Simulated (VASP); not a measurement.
# KPt (P-6m2) in VASP: notebook

The runs below take KPt through single point, relaxation of cell and atoms, relaxation of the atoms, with r2SCAN+D4, PBEsol, RPBE.

All numbers are computed with VASP 6.6.1; they aren't measurements. Logs are shortened: lines on timing, memory, paths and dates and some standing lists are left out, and cuts for length are marked.

**1. The structure**

The structure is hexagonal, space group P-6m2 (No. 187). Conventional cell: a = 3.001 Å, b = 3.001 Å, c = 5.346 Å, α = 90.00°, β = 90.00°, γ = 120.00°. Pt (site symmetry -6m2) is surrounded by 6 Pt at 3.00 Å and 6 K at 3.19 Å. K (site symmetry -6m2) has 6 K at 3.00 Å and 6 Pt at 3.19 Å as nearest neighbours.

The cell comes from a database or a generator and needn't be the stable form of this composition.

**2. Single point, r2SCAN+D4**

INCAR

```
ALGO = Normal
EDIFF = 1E-6
ENCUT = 520
ISIF = 2
ISMEAR = 0
IVDW = 13
LASPH = True
LCHARG = False
LMIXTAU = True
LREAL = False
LWAVE = False
METAGGA = R2SCAN
NELM = 80
PREC = Accurate
SIGMA = 0.05
VDW_A1 = 0.51559235
VDW_A2 = 5.77342911
VDW_S6 = 1.0
VDW_S8 = 0.6018749
```

KPt.cif

```cif
data_KPt
_cell_length_a 3.00084728
_cell_length_b 3.00084728
_cell_length_c 5.34557800
_cell_angle_alpha 90.00000000
_cell_angle_beta 90.00000000
_cell_angle_gamma 120.00000000
_space_group_name_H-M_alt 'P-6m2'
_space_group_name_Hall 'P -6 2'
_space_group_IT_number 187
loop_
_space_group_symop_operation_xyz
'x,y,z'
'-x+y,-x,-z'
'-y,x-y,z'
'x,y,-z'
'-x+y,-x,z'
'-y,x-y,-z'
'-y,-x,-z'
'x,x-y,z'
'-x+y,y,-z'
'-y,-x,z'
'x,x-y,-z'
'-x+y,y,z'
loop_
_atom_site_label
_atom_site_type_symbol
_atom_site_symmetry_multiplicity
_atom_site_Wyckoff_symbol
_atom_site_fract_x
_atom_site_fract_y
_atom_site_fract_z
_atom_site_occupancy
Pt1 Pt 1 e 0.6666666667 0.3333333333 0.0000000000 1
K1 K 1 b 0.0000000000 0.0000000000 0.5000000000 1
```

KPOINTS

```
k-points
0
Gamma
  10 10 5
```

POSCAR

```
Pt K 
 1.0000000000000000
     3.0008472799999999    0.0000000000000000    0.0000000000000000
    -1.5004236399999993    2.5988099773574347    0.0000000000000000
     0.0000000000000000    0.0000000000000000    5.3455779999999997
 Pt  K  
   1   1
Cartesian
  1.5004236401500426  0.8662699923658512  0.0000000000000000
  0.0000000000000000  0.0000000000000000  2.6727889999999999
```

Potentials or basis: VASP PAW PBE potentials, release 54 (Pt, K_sv).

The run is started by

```console
$ ase convert -i cif -o vasp KPt.cif POSCAR
$ cat potpaw_PBE.54/Pt/POTCAR potpaw_PBE.54/K_sv/POTCAR > POTCAR
$ mpirun -np 1 vasp_std > vasp.out
```

OUTCAR:

```text
EDIFF = 1E-6
   ENCUT = 520
   ISIF = 2
   ISMEAR = 0
   IVDW = 13
   LASPH = True
   LREAL = False
   METAGGA = R2SCAN
   NELM = 80
   PREC = Accurate

 ion  position               nearest neighbor table
   1  0.667  0.333  0.000-   2 3.19   2 3.19   2 3.19   2 3.19   2 3.19   2 3.19
   2  0.000  0.000  0.500-   1 3.19   1 3.19   1 3.19   1 3.19   1 3.19   1 3.19

  LATTYP: Found a hexagonal cell.
 ALAT       =     3.0008472800
 C/A-ratio  =     1.7813562308

  Lattice vectors:

 A1 = (   3.0008472800,   0.0000000000,   0.0000000000)
 A2 = (  -1.5004236400,   2.5988099774,   0.0000000000)
 A3 = (   0.0000000000,   0.0000000000,   5.3455780000)

Analysis of symmetry for initial positions (statically):
=====================================================================
 Subroutine PRICEL returns:
 Original cell was already a primitive cell.

 Routine SETGRP: Setting up the symmetry group for a
 hexagonal supercell.

 Subroutine GETGRP returns: Found 12 space group operations
 (whereof 12 operations were pure point group operations)
 out of a pool of 24 trial point group operations.

The static configuration has the point symmetry D_3h.

Analysis of symmetry for dynamics (positions and initial velocities):
=====================================================================
 Subroutine PRICEL returns:
 Original cell was already a primitive cell.

 Routine SETGRP: Setting up the symmetry group for a
 hexagonal supercell.

 Subroutine GETGRP returns: Found 12 space group operations
 (whereof 12 operations were pure point group operations)
 out of a pool of 24 trial point group operations.

The dynamic configuration has the point symmetry D_3h.

 Subroutine INISYM returns: Found 12 space group operations
 (whereof 12 operations are pure point group operations),
 and found     1 'primitive' translations

----------------------------------------------------------------------------------------

                                     Primitive cell

  volume of cell :      41.6882

  direct lattice vectors                    reciprocal lattice vectors
     3.000847280  0.000000000  0.000000000     0.333239218  0.192395752  0.000000000
    -1.500423640  2.598809977  0.000000000     0.000000000  0.384791504  0.000000000
     0.000000000  0.000000000  5.345578000     0.000000000  0.000000000  0.187070509

  length of vectors
     3.000847280  3.000847280  5.345578000     0.384791504  0.384791504  0.187070509

  position of ions in fractional coordinates (direct lattice)
     0.666666667  0.333333333  0.000000000
     0.000000000  0.000000000  0.500000000

  ion indices of the primitive-cell ions
   primitive index   ion index
                 1           1
                 2           2

----------------------------------------------------------------------------------------

 KPOINTS: k-points

Automatic generation of k-mesh.
 Grid dimensions read from file:
 generate k-points for:   10   10    5

 Generating k-lattice:

  Cartesian coordinates                     Fractional coordinates (reciprocal lattice)
     0.033323922  0.019239575  0.000000000     0.100000000  0.000000000  0.000000000
     0.000000000  0.038479150  0.000000000     0.000000000  0.100000000  0.000000000
     0.000000000  0.000000000  0.037414102     0.000000000  0.000000000  0.200000000

  Length of vectors
     0.038479150  0.038479150  0.037414102

  Shift w.r.t. Gamma in fractional coordinates (k-lattice)
     0.000000000  0.000000000  0.000000000

 Subroutine IBZKPT returns following result:
 ===========================================

 Found     42 irreducible k-points:

 Following reciprocal coordinates:
            Coordinates               Weight
  0.000000  0.000000  0.000000      1.000000
  0.100000  0.000000  0.000000      6.000000
  0.200000  0.000000  0.000000      6.000000
  0.300000  0.000000  0.000000      6.000000
  0.400000  0.000000  0.000000      6.000000
  0.500000  0.000000  0.000000      3.000000
[... 16 lines left out ...]
  0.300000  0.100000  0.200000     24.000000
  0.400000  0.100000  0.200000     24.000000
 [... further k-points ...]
   k-points           NKPTS =     42   k-points in BZ     NKDIM =     42   number of bands    NBANDS=     13
   number of dos      NEDOS =    301   number of ions     NIONS =      2
   total plane-waves  NPLWV =  23040
   dimension x,y,z NGX =    24 NGY =   24 NGZ =   40
   dimension x,y,z NGXF=    48 NGYF=   48 NGZF=   80
   ions per type =               1   1
   NGX,Y,Z   is equivalent  to a cutoff of  13.30, 13.30, 12.44 a.u.
   NGXF,Y,Z  is equivalent  to a cutoff of  26.59, 26.59, 24.88 a.u.
 SYSTEM =  unknown system
   PREC   = accura    normal or accurate (medium, high low for compatibility)
   ISTART =      0    job   : 0-new  1-cont  2-samecut
   ICHARG =      2    charge: 1-file 2-atom 10-const
   ISPIN  =      1    spin polarized calculation?
   LNONCOLLINEAR =      F non collinear calculations
   LSORBIT =      F    spin-orbit coupling
   LASPH  =      T    aspherical Exc in radial PAW
   ENCUT  =  520.0 eV  38.22 Ry    6.18 a.u.   5.58  5.58  9.94*2*pi/ulx,y,z
   NELM   =     80;   NELMIN=  2; NELMDL= -5     # of ELM steps
   EDIFF  = 0.1E-05   stopping-criterion for ELM
   LREAL  =      F    real-space projection
   EDIFFG = 0.1E-04   stopping-criterion for IOM
   NSW    =      0    number of steps for IOM
   IBRION =     -1    ionic relax: 0-MD 1-quasi-New 2-CG
   NFREE  =      0    steps in history (QN), initial steepest desc. (CG)
   ISIF   =      2    stress and relaxation
   ISYM   =      2    0-nonsym 1-usesym 2-fastsym
   POTIM  = 0.5000    time-step for ionic-motion
   TEBEG  =    0.0;   TEEND  =   0.0 temperature during run
   PSTRESS=    0.0 pullay stress
   NELECT =      19.0000    total number of electrons
   NUPDOWN=      -1.0000    fix difference up-down
   EMIN   =  10.00;   EMAX   =-10.00  energy-range for DOS
   EFERMI =   0.00;   METHOD = LEGACY
   ISMEAR =     0;   SIGMA  =   0.05  broadening in eV -4-tet -1-fermi 0-gaus
   EFERMI_NEDOS =   21; number of points for ismear=-14 and -15
   IALGO  =     38    algorithm
   IMIX   =      4    mixing-type and parameters
     AMIX     =   0.40;   BMIX     =  1.00
     AMIX_MAG =   1.60;   BMIX_MAG =  1.00
  volume/ion in A,a.u.               =      20.84       140.66
  Fermi-wavevector in a.u.,A,eV,Ry     =   1.259858  2.380787 21.595748  1.587243
  Thomas-Fermi vector in A             =   2.393397
   LORBIT       =      0    0 simple, 1 ext, 2 COOP (PROOUT), +10 PAW based schemes
   METAGGA = R2SCAN    functional components
   LHFCALC =     F    Hartree Fock is set to
   AEXX    =    0.0000 exact exchange contribution
   IVDW    =    13    specifies the selected vdW correction
   LEPSILON=     F    determine dielectric tensor
   LRPA    =     F    only Hartree local field effects (RPA)
 non-spin polarized calculation
 Gauss-broadening in eV      SIGMA  =   0.05
  energy-cutoff  :      520.00
  volume of cell :       41.69
 maximum number of plane-waves:      1147
 NGX is ok and might be reduce to    24
   NGX = 11   NGY = 11   NGZ = 19

 number of electron      19.0000002 magnetization

 Free energy of the ion-electron system (eV)
  ---------------------------------------------------
  ext. energy  EPLUGINS =         0.00000000
  ---------------------------------------------------
  free energy    TOTEN  =       -57.09068636 eV

  energy without entropy =      -57.08771204  energy(sigma->0) =      -57.08919920

 E-fermi :   5.4398     XC(G=0): -11.2847

 val. band max:        5.4187143246   @ k =   0.3000   0.1000   0.2000
 cond. band min:       5.4554089991   @ k =   0.3000   0.1000   0.4000
 fundamental gap:      0.0366946745
 Fermi energy:         5.4397886949

 k-point     1 :       0.0000    0.0000    0.0000
  band No.  band energies     occupation
      1     -28.5099      2.00000
      2     -10.9574      2.00000
      3     -10.1298      2.00000
      4     -10.1298      2.00000
      5      -1.2262      2.00000
      6       2.0090      2.00000
      7       2.9956      2.00000
      8       2.9956      2.00000
      9       4.3224      2.00000
     10       4.3224      2.00000
     11       7.2207      0.00000
     12       7.6529      0.00000
     13      11.3297      0.00000

 k-point     2 :       0.1000    0.0000    0.0000
  band No.  band energies     occupation
      1     -28.4669      2.00000
      2     -10.9151      2.00000
      3     -10.3680      2.00000
      4     -10.1778      2.00000
      5      -0.9020      2.00000
      6       2.1377      2.00000
      7       2.8653      2.00000
      8       3.1898      2.00000
      9       3.9633      2.00000
     10       4.2687      2.00000
     11       7.4724      0.00000
     12       8.0103      0.00000
     13      10.8991      0.00000

 k-point     3 :       0.2000    0.0000    0.0000
  band No.  band energies     occupation
      1     -28.3519      2.00000
      2     -10.9575      2.00000
      3     -10.8021      2.00000
      4     -10.3012      2.00000
      5      -0.0287      2.00000
      6       2.3647      2.00000
      7       2.7173      2.00000
      8       3.2558      2.00000
      9       3.7324      2.00000
     10       4.1311      2.00000
     11       7.7847      0.00000
     12       8.6689      0.00000
     13      10.4016      0.00000
[... 305 lines left out ...]
 k-point    23 :       0.3000    0.1000    0.2000
  band No.  band energies     occupation
      1     -28.1200      2.00000
      2     -11.8963      2.00000
      3     -10.6430      2.00000
      4     -10.5786      2.00000
      5       1.2257      2.00000
      6       2.2572      2.00000
      7       2.8402      2.00000
      8       3.3624      2.00000
      9       3.7809      2.00000
     10       5.4187      1.44887
     11       7.7035      0.00000
     12       8.8101      0.00000
     13      11.1768      0.00000

 k-point    24 :       0.4000    0.1000    0.2000
  band No.  band energies     occupation
      1     -28.0334      2.00000
      2     -12.2242      2.00000
      3     -10.7491      2.00000
      4     -10.4884      2.00000
      5       1.1301      2.00000
      6       2.0134      2.00000
      7       3.0171      2.00000
      8       3.6503      2.00000
      9       4.4759      2.00000
     10       6.5714      0.00000
     11       7.7481      0.00000
     12       8.5674      0.00000
     13       9.9889      0.00000

 [... further k-points ...]

------------------------ aborting loop because EDIFF is reached ----------------------------------------

  DFT-D4 for vdW energy calculation

  Edisp (eV):   -0.19966

  FORCE on cell =-STRESS in cart. coord.  units (eV):
  Direction    XX          YY          ZZ          XY          YZ          ZX
  --------------------------------------------------------------------------------------
  -------------------------------------------------------------------------------------
  Total      -0.79991    -0.79991    -0.52899     0.00000     0.00000    -0.00000
  in kB     -30.74237   -30.74237   -20.33045     0.00000     0.00000    -0.00000
  external pressure =      -27.27 kB  Pullay stress =        0.00 kB

 VOLUME and BASIS-vectors are now :
 -----------------------------------------------------------------------------
  energy-cutoff  :      520.00
  volume of cell :       41.69
      direct lattice vectors                 reciprocal lattice vectors
     3.000847280  0.000000000  0.000000000     0.333239218  0.192395752  0.000000000
    -1.500423640  2.598809977  0.000000000     0.000000000  0.384791504  0.000000000
     0.000000000  0.000000000  5.345578000     0.000000000  0.000000000  0.187070509

 POSITION                                       TOTAL-FORCE (eV/Angst)
 -----------------------------------------------------------------------------------
      1.50042      0.86627      0.00000         0.000000      0.000000      0.000000
      0.00000      0.00000      2.67279        -0.000000      0.000000      0.000000
 -----------------------------------------------------------------------------------
    total drift:                               -0.000000      0.000000      0.000000

  FREE ENERGIE OF THE ION-ELECTRON SYSTEM (eV)
  ---------------------------------------------------
  free  energy   TOTEN  =       -57.2903453888 eV

  energy  without entropy=      -57.2873710727  energy(sigma->0) =      -57.28885823
```

Run time: 77 s. Hardware: 1 thread of Intel Xeon Platinum 8259CL at 2.50GHz (Skylake/Cascade Lake), shared host; peak memory 0.19 GiB.

Results:

| Item | Value |
| --- | --- |
| Free energy | -57.2903 eV |
| Pressure | -2.7 GPa |
| Band gap on the k mesh | none (metal or under the smearing width) |
| Dispersion energy per atom | -0.100 eV |

Stress tensor (GPa, compression positive):
```
-3.07  0.00  0.00
 0.00 -3.07  0.00
 0.00  0.00 -2.03
```

Levels at points of the mesh, in eV from the Fermi level:
```csv
k point,band 6,band 7,band 8,band 9,band 10,band 11,band 12,band 13
"(0.00, 0.00, 0.00)",-3.43,-2.44,-2.44,-1.12,-1.12,1.78,2.21,5.89
"(0.50, 0.00, 0.00)",-3.45,-2.38,-1.65,0.07,0.59,2.06,2.51,3.80
```

Caveat: the PAW data sets were made with another functional, which shifts forces and pressure a little; pairwise dispersion overbinds metals, which lowers pressure and volume.

**3. Relaxation of cell and atoms, PBEsol (cell strained at random at fixed volume)**

run.py

```python
from ase.calculators.vasp import Vasp
from ase.io import read

atoms = read('POSCAR')
calc = Vasp(
    directory='calc',
    xc='pbesol',
    pp='PBE',
    setups='recommended',
    prec='Accurate',
    encut=600,
    ediff=1e-06,
    ismear=1,
    sigma=0.1,
    lreal=False,
    lasph=True,
    nelm=60,
    algo='Normal',
    isif=3,
    lwave=False,
    lcharg=False,
    ibrion=2,
    nsw=60,
    ediffg=-0.01,
    kpts=[10, 10, 5],
    gamma=True,
)
atoms.calc = calc

print('energy (eV):', atoms.get_potential_energy())
print('free energy (eV):', atoms.get_potential_energy(force_consistent=True))
print('forces (eV/A):')
print(atoms.get_forces())
print('stress (eV/A^3, Voigt):', atoms.get_stress())
print('Fermi level (eV):', calc.get_fermi_level())
print('cell (A, degrees):', atoms.cell.cellpar())
print('volume (A^3):', atoms.get_volume())
print('scaled positions:')
print(atoms.get_scaled_positions())
```

POSCAR

```
KPt
1.0
    3.0264300000      0.0098810000     -0.0170550000
   -1.5046580000      2.5898380000     -0.0710160000
   -0.0303810000     -0.1636160000      5.3138650000
Pt K
1 1
Direct
    0.6666666667      0.3333333333      0.0000000000
    0.0000000000      0.0000000000      0.5000000000
```

Potentials or basis: VASP PAW PBE potentials, release 64 (Pt, K_sv).

The run is started by

```console
$ python run.py
```

Standard output:

```text
energy (eV): -7.47664884
free energy (eV): -7.4771653
forces (eV/A):
[[-0.00034586  0.0011027  -0.00085823]
 [ 0.00034586 -0.0011027   0.00085823]]
stress (eV/A^3, Voigt): [ 4.05739456e-04  3.19871526e-04 -1.33249342e-04 -2.56762953e-05
  1.69474699e-05  3.89047682e-05]
Fermi level (eV): 5.99241828
cell (A, degrees): [  2.92448166   2.92053631   5.30475392  90.05033381  89.99082506
 120.03854753]
volume (A^3): 39.22277997657924
scaled positions:
[[6.65900899e-01 3.31597957e-01 1.91154686e-05]
 [7.65767362e-04 1.73537673e-03 4.99980885e-01]]
```

OUTCAR:

```text
ENCUT = 600.000000
   EDIFF = 1.00e-06
   EDIFFG = -1.00e-02
   GGA = PS
   PREC = Accurate
   IBRION = 2
   ISIF = 3
   ISMEAR = 1
   NELM = 60
[... 789 lines left out ...]
  -------------------------------------------------------------------------------------
  Total       -0.0159142     -0.0125462      0.0052264     -0.0015259      0.0010071     -0.0006647
  in kB       -0.6500663     -0.5124907      0.2134890     -0.0623314      0.0411375     -0.0271528
  external PRESSURE =      -0.3163560 kB  Pullay stress =       0.0000000 kB
[... 17 lines left out ...]
  FREE ENERGIE OF THE ION-ELECTRON SYSTEM (eV)
  ---------------------------------------------------
  free  energy   TOTEN  =        -7.4771653028 eV

  energy  without entropy=       -7.4756159081  energy(sigma->0) =       -7.47664884

 reached required accuracy - stopping structural energy minimisation
```

INCAR:

```text
ENCUT = 600.000000
SIGMA = 0.100000
EDIFF = 1.00e-06
EDIFFG = -1.00e-02
ALGO = Normal
GGA = PS
PREC = Accurate
IBRION = 2
ISIF = 3
ISMEAR = 1
NELM = 60
NSW = 60
LASPH = .TRUE.
LCHARG = .FALSE.
LWAVE = .FALSE.
LREAL = .FALSE.
```

Run time: 11 min. Hardware: 1 thread of Intel Xeon Platinum 8259CL at 2.50GHz (Skylake/Cascade Lake), shared host; peak memory 0.34 GiB.

What came out:

| Quantity | Value |
| --- | --- |
| Free energy | -7.4772 eV |
| Relaxed volume | 19.61 Å³/atom |
| Relaxed cell | a = 2.924 Å, b = 2.921 Å, c = 5.305 Å, α = 90.05°, β = 89.99°, γ = 120.04° |
| Space group after relaxing (to 0.05 Å) | P-6m2 (No. 187) |
| Energy gained by relaxing | 23.7 meV/atom |
| Ionic steps | 15 |
| Pressure after relaxing | 0.0 GPa |
| Band gap on the k mesh | none (metal or under the smearing width) |

Step by step:
| step | energy change (eV) | largest force (eV/Å) | pressure (GPa) | volume (Å³) |
| --- | --- | --- | --- | --- |
| 1 | 0.0000 | 0.0254 | -3.66 | 41.69 |
| 2 | -0.0419 | 0.0187 | 0.74 | 38.87 |
| 3 | -0.0421 | 0.0190 | 0.45 | 39.02 |
| 4 | -0.0446 | 0.0121 | 0.08 | 39.18 |
| 5 | -0.0447 | 0.0108 | -0.02 | 39.21 |
| 6 | -0.0456 | 0.0065 | -0.06 | 39.24 |
| 7 | -0.0470 | 0.0084 | -0.19 | 39.31 |
| 8 | -0.0472 | 0.0059 | 0.22 | 39.10 |
| 9 | -0.0473 | 0.0062 | 0.16 | 39.13 |
| 10 | -0.0474 | 0.0024 | 0.03 | 39.19 |
| 11 | -0.0474 | 0.0023 | 0.03 | 39.19 |
| 12 | -0.0474 | 0.0021 | 0.01 | 39.20 |
| 13 | -0.0474 | 0.0022 | 0.02 | 39.20 |
| 14 | -0.0474 | 0.0024 | 0.02 | 39.19 |
| 15 | -0.0474 | 0.0014 | -0.03 | 39.22 |

Final structure:
```
CELL_PARAMETERS angstrom
2.92448 0.00016 -0.00024
-1.46211 2.52819 -0.00271
0.00129 0.00104 5.30475
ATOMIC_POSITIONS crystal
Pt 0.66590 0.33160 0.00002
K 0.00077 0.00174 0.49998
```

Caveat: the PAW data sets were made with another functional, which shifts forces and pressure a little. Spin-orbit coupling is left out, which matters for the levels of Pt.

(Part 1 of 2 ends here.)
